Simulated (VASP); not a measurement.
# Br (Cmce) in VASP: a series of runs

Br is run at these levels: PBEsol+D3(BJ); tasks: single point, relaxation of cell and atoms.

Program: VASP 6.6.1. These are calculated values, not measurements. Logs are shortened: lines on timing, memory, paths and dates and some standing lists are left out, and cuts for length are marked.

## (1) The cell of the first run

Symmetry: Cmce, No. 64, orthorhombic system. Conventional cell: a = 6.649 Å, b = 3.955 Å, c = 8.450 Å, α = 90.00°, β = 90.00°, γ = 90.00°. Br (site symmetry m) has 3 Br at 2.40 to 2.95 Å within 3.2 Å.

## (2) Single point, PBEsol+D3(BJ)

INCAR reads:

```
PREC = Accurate
ENCUT = 520
EDIFF = 1E-6
ISMEAR = 0
SIGMA = 0.02
LREAL = F
LASPH = T
NELM = 80
ALGO = Normal
ISIF = 2
LWAVE = F
LCHARG = F
GGA = PS
IVDW = 12
NBANDS = 22
```

KPOINTS reads:

```
regular mesh
0
Gamma
  6 6 4
```

POSCAR reads:

```
Br
1.0
    3.3245143611     -1.9776942541      0.0000000000
    3.3245143611      1.9776942541      0.0000000000
    0.0000000000      0.0000000000      8.4502293468
Br
4
Direct
    0.8407103114      0.1592896886      0.1205481935
    0.6592896886      0.3407103114      0.6205481935
    0.1592896886      0.8407103114      0.8794518065
    0.3407103114      0.6592896886      0.3794518065
```

Potentials or basis: VASP PAW PBE potentials, release 64 (Br).

The run is started by

```
$ cat potpaw_PBE.64/Br/POTCAR > POTCAR
$ mpirun -np 1 vasp_std > vasp.out
```

OUTCAR:

```text
PREC = Accurate
   ENCUT = 520
   EDIFF = 1E-6
   ISMEAR = 0
   LREAL = F
   LASPH = T
   NELM = 80
   ISIF = 2
   GGA = PS
   IVDW = 12
 IVDW          = 12

 ion  position               nearest neighbor table
   1  0.841  0.159  0.121-   3 2.40
   2  0.659  0.341  0.621-   4 2.40
   3  0.159  0.841  0.879-   1 2.40
   4  0.341  0.659  0.379-   2 2.40

  LATTYP: Found a base centered orthorhombic cell.
 ALAT       =     3.9553885082
 B/A-ratio  =     1.6810052182
 C/A-ratio  =     2.1363841578

  Lattice vectors:

 A1 = (  -3.3245143611,  -1.9776942541,   0.0000000000)
 A2 = (   3.3245143611,  -1.9776942541,   0.0000000000)
 A3 = (   0.0000000000,   0.0000000000,   8.4502293468)

Analysis of symmetry for initial positions (statically):
=====================================================================
 Subroutine PRICEL returns:
 Original cell was already a primitive cell.

 Routine SETGRP: Setting up the symmetry group for a
 base centered orthorhombic supercell.

 Subroutine GETGRP returns: Found  8 space group operations
 (whereof  4 operations were pure point group operations)
 out of a pool of  8 trial point group operations.

The static configuration has the point symmetry C_2h.
 The point group associated with its full space group is D_2h.

Analysis of symmetry for dynamics (positions and initial velocities):
=====================================================================
 Subroutine PRICEL returns:
 Original cell was already a primitive cell.

 Routine SETGRP: Setting up the symmetry group for a
 base centered orthorhombic supercell.

 Subroutine GETGRP returns: Found  8 space group operations
 (whereof  4 operations were pure point group operations)
 out of a pool of  8 trial point group operations.

The dynamic configuration has the point symmetry C_2h.
 The point group associated with its full space group is D_2h.

 Subroutine INISYM returns: Found  8 space group operations
 (whereof  4 operations are pure point group operations),
 and found     1 'primitive' translations

----------------------------------------------------------------------------------------

                                     Primitive cell

  volume of cell :     111.1184

  direct lattice vectors                    reciprocal lattice vectors
     3.324514361 -1.977694254  0.000000000     0.150397906 -0.252819666  0.000000000
     3.324514361  1.977694254  0.000000000     0.150397906  0.252819666  0.000000000
     0.000000000  0.000000000  8.450229347     0.000000000  0.000000000  0.118339983

  length of vectors
     3.868290359  3.868290359  8.450229347     0.294172252  0.294172252  0.118339983

  position of ions in fractional coordinates (direct lattice)
     0.840710311  0.159289689  0.120548193
     0.659289689  0.340710311  0.620548193
     0.159289689  0.840710311  0.879451807
     0.340710311  0.659289689  0.379451807

  ion indices of the primitive-cell ions
   primitive index   ion index
                 1           1
                 2           2
                 3           3
                 4           4

----------------------------------------------------------------------------------------

 KPOINTS: regular mesh

Automatic generation of k-mesh.
 Grid dimensions read from file:
 generate k-points for:    6    6    4

 Generating k-lattice:

  Cartesian coordinates                     Fractional coordinates (reciprocal lattice)
     0.025066318 -0.042136611  0.000000000     0.166666667  0.000000000  0.000000000
     0.025066318  0.042136611  0.000000000     0.000000000  0.166666667  0.000000000
     0.000000000  0.000000000  0.029584996     0.000000000  0.000000000  0.250000000

  Length of vectors
     0.049028709  0.049028709  0.029584996

  Shift w.r.t. Gamma in fractional coordinates (k-lattice)
     0.000000000  0.000000000  0.000000000

 Subroutine IBZKPT returns following result:
 ===========================================

 Found     39 irreducible k-points:

 Following reciprocal coordinates:
            Coordinates               Weight
  0.000000  0.000000  0.000000      1.000000
  0.166667  0.000000  0.000000      4.000000
  0.333333  0.000000  0.000000      4.000000
  0.500000 -0.000000  0.000000      2.000000
  0.166667  0.166667  0.000000      2.000000
  0.333333  0.166667  0.000000      4.000000
[... 16 lines left out ...]
  0.333333  0.333333  0.250000      4.000000
  0.500000  0.333333  0.250000      8.000000
 [... further k-points ...]
   k-points           NKPTS =     39   k-points in BZ     NKDIM =     39   number of bands    NBANDS=     22
   number of dos      NEDOS =    301   number of ions     NIONS =      4
   total plane-waves  NPLWV =  57600
   dimension x,y,z NGX =    30 NGY =   30 NGZ =   64
   dimension x,y,z NGXF=    60 NGYF=   60 NGZF=  128
   ions per type =               4
   NGX,Y,Z   is equivalent  to a cutoff of  12.89, 12.89, 12.59 a.u.
   NGXF,Y,Z  is equivalent  to a cutoff of  25.79, 25.79, 25.18 a.u.
 SYSTEM =  unknown system
   PREC   = accura    normal or accurate (medium, high low for compatibility)
   ISTART =      0    job   : 0-new  1-cont  2-samecut
   ICHARG =      2    charge: 1-file 2-atom 10-const
   ISPIN  =      1    spin polarized calculation?
   LNONCOLLINEAR =      F non collinear calculations
   LSORBIT =      F    spin-orbit coupling
   LASPH  =      T    aspherical Exc in radial PAW
   ENCUT  =  520.0 eV  38.22 Ry    6.18 a.u.   7.19  7.19 15.71*2*pi/ulx,y,z
   NELM   =     80;   NELMIN=  2; NELMDL= -5     # of ELM steps
   EDIFF  = 0.1E-05   stopping-criterion for ELM
   LREAL  =      F    real-space projection
   EDIFFG = 0.1E-04   stopping-criterion for IOM
   NSW    =      0    number of steps for IOM
   IBRION =     -1    ionic relax: 0-MD 1-quasi-New 2-CG
   NFREE  =      0    steps in history (QN), initial steepest desc. (CG)
   ISIF   =      2    stress and relaxation
   ISYM   =      2    0-nonsym 1-usesym 2-fastsym
   POTIM  = 0.5000    time-step for ionic-motion
   TEBEG  =    0.0;   TEEND  =   0.0 temperature during run
   PSTRESS=    0.0 pullay stress
   NELECT =      28.0000    total number of electrons
   NUPDOWN=      -1.0000    fix difference up-down
   EMIN   =  10.00;   EMAX   =-10.00  energy-range for DOS
   EFERMI =   0.00;   METHOD = LEGACY
   ISMEAR =     0;   SIGMA  =   0.02  broadening in eV -4-tet -1-fermi 0-gaus
   EFERMI_NEDOS =   21; number of points for ismear=-14 and -15
   IALGO  =     38    algorithm
   IMIX   =      4    mixing-type and parameters
     AMIX     =   0.40;   BMIX     =  1.00
     AMIX_MAG =   1.60;   BMIX_MAG =  1.00
  volume/ion in A,a.u.               =      27.78       187.47
  Fermi-wavevector in a.u.,A,eV,Ry     =   1.034028  1.954029 14.547533  1.069214
  Thomas-Fermi vector in A             =   2.168303
   LORBIT       =      0    0 simple, 1 ext, 2 COOP (PROOUT), +10 PAW based schemes
   GGA     = PS    functional components
   LHFCALC =     F    Hartree Fock is set to
   AEXX    =    0.0000 exact exchange contribution
   IVDW    =    12    specifies the selected vdW correction
   LEPSILON=     F    determine dielectric tensor
   LRPA    =     F    only Hartree local field effects (RPA)
 non-spin polarized calculation
 Gauss-broadening in eV      SIGMA  =   0.02
  energy-cutoff  :      520.00
  volume of cell :      111.12
 maximum number of plane-waves:      3012
 NGX is ok and might be reduce to    30
   NGX = 15   NGY = 15   NGZ = 31

 number of electron      28.0000001 magnetization

 Free energy of the ion-electron system (eV)
  ---------------------------------------------------
  ext. energy  EPLUGINS =         0.00000000
  ---------------------------------------------------
  free energy    TOTEN  =        -7.35627597 eV

  energy without entropy =       -7.35627597  energy(sigma->0) =       -7.35627597

 E-fermi :   1.4672     XC(G=0):  -9.0418

 val. band max:        1.3448893957   @ k =   0.0000   0.0000   0.0000
 cond. band min:       2.5251944981   @ k =   0.5000   0.5000   0.2500
 fundamental gap:      1.1803051024
 Fermi energy:         1.4672472408

 k-point     1 :       0.0000    0.0000    0.0000
  band No.  band energies     occupation
      1     -15.0481      2.00000
      2     -14.1669      2.00000
      3     -12.9346      2.00000
      4     -11.3045      2.00000
      5      -4.2481      2.00000
      6      -2.3215      2.00000
[... 14 lines left out ...]
     21      10.5019      0.00000
     22      11.3646      0.00000

 k-point     2 :       0.1667    0.0000    0.0000
  band No.  band energies     occupation
      1     -14.9067      2.00000
      2     -14.1158      2.00000
      3     -12.8261      2.00000
      4     -11.4293      2.00000
      5      -4.2281      2.00000
      6      -2.7499      2.00000
[... 14 lines left out ...]
     21      10.2680      0.00000
     22      10.6333      0.00000

 k-point     3 :       0.3333    0.0000    0.0000
  band No.  band energies     occupation
      1     -14.5498      2.00000
      2     -14.0539      2.00000
      3     -12.5463      2.00000
      4     -11.7663      2.00000
      5      -4.3502      2.00000
      6      -3.7745      2.00000
[... 14 lines left out ...]
     21      10.6508      0.00000
     22      11.8652      0.00000
[... 476 lines left out ...]
 k-point    23 :       0.3333    0.3333    0.2500
  band No.  band energies     occupation
      1     -14.7004      2.00000
      2     -14.1631      2.00000
      3     -12.4235      2.00000
      4     -11.4355      2.00000
      5      -3.8319      2.00000
      6      -2.8435      2.00000
[... 14 lines left out ...]
     21      10.4031      0.00000
     22      11.2760      0.00000

 k-point    24 :       0.5000    0.3333    0.2500
  band No.  band energies     occupation
      1     -14.5418      2.00000
      2     -14.0759      2.00000
      3     -12.3549      2.00000
      4     -11.5512      2.00000
      5      -3.9161      2.00000
      6      -3.2073      2.00000
[... 14 lines left out ...]
     21      10.9651      0.00000
     22      11.3626      0.00000

 [... further k-points ...]

------------------------ aborting loop because EDIFF is reached ----------------------------------------

 Edisp (eV)   -0.88514

 E8    (eV) :    -0.5437

  FORCE on cell =-STRESS in cart. coord.  units (eV):
  Direction    XX          YY          ZZ          XY          YZ          ZX
  --------------------------------------------------------------------------------------
  -------------------------------------------------------------------------------------
  Total      -0.01101     0.02411     0.07325     0.00000     0.00000     0.00000
  in kB      -0.15872     0.34760     1.05613     0.00000     0.00000     0.00000
  external pressure =        0.42 kB  Pullay stress =        0.00 kB

 VOLUME and BASIS-vectors are now :
 -----------------------------------------------------------------------------
  energy-cutoff  :      520.00
  volume of cell :      111.12
      direct lattice vectors                 reciprocal lattice vectors
     3.324514361 -1.977694254  0.000000000     0.150397906 -0.252819666  0.000000000
     3.324514361  1.977694254  0.000000000     0.150397906  0.252819666  0.000000000
     0.000000000  0.000000000  8.450229347     0.000000000  0.000000000  0.118339983

 POSITION                                       TOTAL-FORCE (eV/Angst)
 -----------------------------------------------------------------------------------
      3.32451     -1.34764      1.01866         0.000000      0.007717      0.008987
      3.32451     -0.63005      5.24377         0.000000     -0.007717      0.008987
      3.32451      1.34764      7.43157         0.000000     -0.007717     -0.008987
      3.32451      0.63005      3.20645         0.000000      0.007717     -0.008987
 -----------------------------------------------------------------------------------
    total drift:                                0.000000     -0.000000     -0.000000

  FREE ENERGIE OF THE ION-ELECTRON SYSTEM (eV)
  ---------------------------------------------------
  free  energy   TOTEN  =        -8.2414209444 eV

  energy  without entropy=       -8.2414209444  energy(sigma->0) =       -8.24142094
```

Wall time 40 s (1 thread of Intel Xeon 6975P-C (Granite Rapids), shared host); peak memory 0.25 GiB.

Results:

```yaml
Free_energy: -8.2414 eV
Pressure: 0.0 GPa
Largest_force: 0.012 eV/Å
Band_gap_on_the_k_mesh: 1.18 eV (least direct gap 1.31 eV)
Dispersion_energy_per_atom: -0.221 eV
```

Forces in eV/Å, atoms in the order of the input:
```
Br   0.000  0.008  0.009
Br   0.000 -0.008  0.009
Br   0.000 -0.008 -0.009
Br   0.000  0.008 -0.009
```

Stress tensor (GPa, compression positive):
```
-0.02  0.00  0.00
 0.00  0.03  0.00
 0.00  0.00  0.11
```

Levels at points of the mesh, in eV from the valence-band top:
```
           k point  band 10  band 11  band 12  band 13  band 14  band 15  band 16  band 17  band 18  band 19
(0.00, 0.00, 0.00)    -1.68    -1.35    -0.82    -0.49     0.00     1.31     2.33     5.88     6.24     6.63
(0.50, 0.00, 0.00)    -2.18    -1.91    -1.91    -0.88    -0.88     2.54     2.54     6.42     6.42     8.87
(0.50, 0.50, 0.00)    -2.63    -2.16    -1.83    -1.02    -0.45     1.19     2.06     6.11     7.48     7.53
(0.00, 0.00, 0.50)    -1.62    -1.13    -1.13    -0.20    -0.20     1.53     1.53     6.51     6.51     7.32
(0.50, 0.00, 0.50)    -2.25    -1.11    -1.11    -0.06    -0.06     1.59     1.59     6.92     6.92     7.82
(0.50, 0.50, 0.50)    -2.25    -1.43    -1.43    -1.36    -1.36     1.37     1.37     7.36     7.36     8.62
```

Caveat: the PAW data sets were made with another functional, which shifts forces and pressure a little.

## (3) Relaxation of cell and atoms, PBEsol+D3(BJ)

This run uses another cell than the first one, of 33.99 Å³/atom.

INCAR reads:

```
PREC     = Accurate       # precision mode
ENCUT    = 600            # plane-wave cutoff, eV
EDIFF    = 1E-7           # SCF threshold, eV
ISMEAR   = 0              # smearing method
SIGMA    = 0.02           # smearing width, eV
LREAL    = F              # projectors in reciprocal space
LASPH    = T              # aspherical terms in the spheres
NELM     = 60             # most SCF steps
ALGO     = Normal         # electronic algorithm
ISIF     = 3              # what is computed and relaxed
LWAVE    = F              # write WAVECAR
LCHARG   = F              # write CHGCAR
GGA      = PS             # functional
IVDW     = 12             # dispersion correction
IBRION   = 2              # ionic algorithm
NSW      = 80             # ionic steps
EDIFFG   = -0.005         # ionic threshold
```

KPOINTS is that of step 2.

POSCAR reads:

```
Br
1.0
    3.3632500000     -2.3225500000      0.0000000000
    3.3632500000      2.3225500000      0.0000000000
    0.0000000000      0.0000000000      8.7023000000
Br
4
Direct
    0.8651000000      0.1349000000      0.1099000000
    0.6349000000      0.3651000000      0.6099000000
    0.1349000000      0.8651000000      0.8901000000
    0.3651000000      0.6349000000      0.3901000000
```

Potentials or basis: VASP PAW PBE potentials, release 64 (Br).

The run is started by

```
$ cat potpaw_PBE.64/Br/POTCAR > POTCAR
$ mpirun -np 1 vasp_std > vasp.out
```

Wall time 14 min (1 thread of Intel Xeon 6975P-C (Granite Rapids), shared host); peak memory 0.36 GiB.

The run converged. Its results:

```yaml
Free_energy: -8.2440 eV
Relaxed_volume: 27.79 Å³/atom
Relaxed_cell: a = 3.870 Å, b = 3.870 Å, c = 8.449 Å, α = 90.00°, β = 90.00°, γ = 61.50°
Space_group_after_relaxing_to_0.1_Å: Cmce (No. 64)
Energy_gained_by_relaxing: 90.8 meV/atom
Ionic_steps: 29
Pressure_after_relaxing: 0.0 GPa
Band_gap_on_the_k_mesh: 1.18 eV (least direct gap 1.31 eV)
Dispersion_energy_per_atom: -0.221 eV
```

Step by step:
```csv
step,energy change (eV),largest force (eV/Å),pressure (GPa),volume (Å³)
1,0.0000,0.7450,-0.70,135.95
2,-0.0849,0.1188,-2.10,133.04
3,-0.1037,0.3433,-3.04,130.54
4,-0.1440,0.3210,-2.92,128.14
5,-0.2474,0.2794,-2.24,121.08
6,-0.2629,0.5829,1.11,107.71
7,-0.2999,0.3167,-1.12,114.99
8,-0.3033,0.3601,-0.68,113.19
9,-0.3139,0.2564,-0.44,113.21
10,-0.3223,0.1689,0.09,113.24
11,-0.3266,0.1514,-0.01,113.35
12,-0.3365,0.1015,-0.29,113.66
13,-0.3424,0.0642,-0.80,114.24
14,-0.3462,0.1052,-0.63,113.76
15,-0.3507,0.2028,-0.22,112.67
16,-0.3509,0.2300,-0.11,112.39
17,-0.3549,0.1859,-0.11,112.07
18,-0.3621,0.0590,-0.10,111.12
19,-0.3629,0.0263,-0.07,110.66
20,-0.3629,0.0252,-0.07,110.69
21,-0.3631,0.0171,0.08,110.53
22,-0.3631,0.0166,0.07,110.54
23,-0.3632,0.0102,0.06,110.64
24,-0.3633,0.0130,0.02,110.91
25,-0.3633,0.0063,0.02,111.01
26,-0.3633,0.0002,0.02,111.10
27,-0.3633,0.0013,0.02,111.12
28,-0.3633,0.0050,-0.03,111.25
29,-0.3633,0.0018,-0.01,111.18
```

Final structure:
```
Br
1.0
     3.32545   -1.97858    0.00000
     3.32545    1.97858    0.00000
     0.00000    0.00000    8.44858
Br
4
Direct
  0.84033 0.15967 0.12057
  0.65967 0.34033 0.62057
  0.15967 0.84033 0.87943
  0.34033 0.65967 0.37943
```

Levels at points of the mesh, in eV from the valence-band top:
| k point | band 10 | band 11 | band 12 | band 13 | band 14 | band 15 | band 16 | band 17 | band 18 |
| --- | --- | --- | --- | --- | --- | --- | --- | --- | --- |
| (0.00, 0.00, 0.00) | -1.68 | -1.34 | -0.83 | -0.49 | 0.00 | 1.31 | 2.33 | 5.88 | 6.24 |
| (0.50, 0.00, 0.00) | -2.18 | -1.90 | -1.90 | -0.88 | -0.88 | 2.53 | 2.53 | 6.42 | 6.42 |
| (0.50, 0.50, 0.00) | -2.62 | -2.15 | -1.83 | -1.02 | -0.45 | 1.19 | 2.05 | 6.11 | 7.54 |
| (0.00, 0.00, 0.50) | -1.61 | -1.12 | -1.12 | -0.20 | -0.20 | 1.52 | 1.52 | 6.52 | 6.52 |
| (0.50, 0.00, 0.50) | -2.24 | -1.10 | -1.10 | -0.05 | -0.05 | 1.59 | 1.59 | 6.93 | 6.93 |
| (0.50, 0.50, 0.50) | -2.25 | -1.43 | -1.43 | -1.35 | -1.35 | 1.36 | 1.36 | 7.36 | 7.36 |

Caveat: the volume moved by over 15 % at a fixed basis, so the end points are rough; the PAW data sets were made with another functional, which shifts forces and pressure a little. A k mesh can miss the band edges.
